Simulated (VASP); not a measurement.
## BN (wurtzite): computed properties

Level of theory: LDA (Ceperley-Alder, Perdew-Zunger), VASP's LDA PAW potentials (set 64) (plane waves; VASP 6.6.1).

| Item | Result |
|---|---|
| space group | P6_3mc (186) |
| cell | a = 2.525 Å, b = 2.525 Å, c = 4.178 Å, α = 90.00°, β = 90.00°, γ = 120.00° |
| volume per atom | 5.77 Å³/atom |
| band gap (over mesh and band path) | 4.91 eV |
| smallest direct gap (over mesh and band path) | 8.26 eV |
| band-edge character | indirect, Γ to K |
| density | 3.57 g/cm³ |
| mean ε∞ (DFPT) | 4.58 |
| mean ε∞ (independent particles) | 4.72 |
| mean static ε | 6.66 |
| optical Γ-point spectrum (without LO–TO splitting) | 476 (×2), 983 (×2), 984, 1048, 1080 (×2), 1134 cm⁻¹ |

```yaml
crystal:
  lattice:
    - [1.26269, -2.18705, 0.00000]
    - [1.26269, 2.18705, 0.00000]
    - [0.00000, 0.00000, 4.17824]
  atoms:
    - { symbol: B, position: [0.66667, 0.33333, 0.50030] }
    - { symbol: B, position: [0.33333, 0.66667, 0.00030] }
    - { symbol: N, position: [0.66667, 0.33333, 0.87470] }
    - { symbol: N, position: [0.33333, 0.66667, 0.37470] }
```

Measured: a 2.550 Å (computed value off by -1.0 %), c 4.200 Å (computed value off by -0.5 %), as given by K. Doll et al., Physical Review B (2008), arXiv:0810.5476. The calculation is for a static lattice, while the measured a, c hold thermal and zero-point effects, which are part of the difference.

The compound is BN in the wurtzite structure, a metastable high-pressure form. It was relaxed first. Symmetry was kept, so distortions that lower it aren't found.
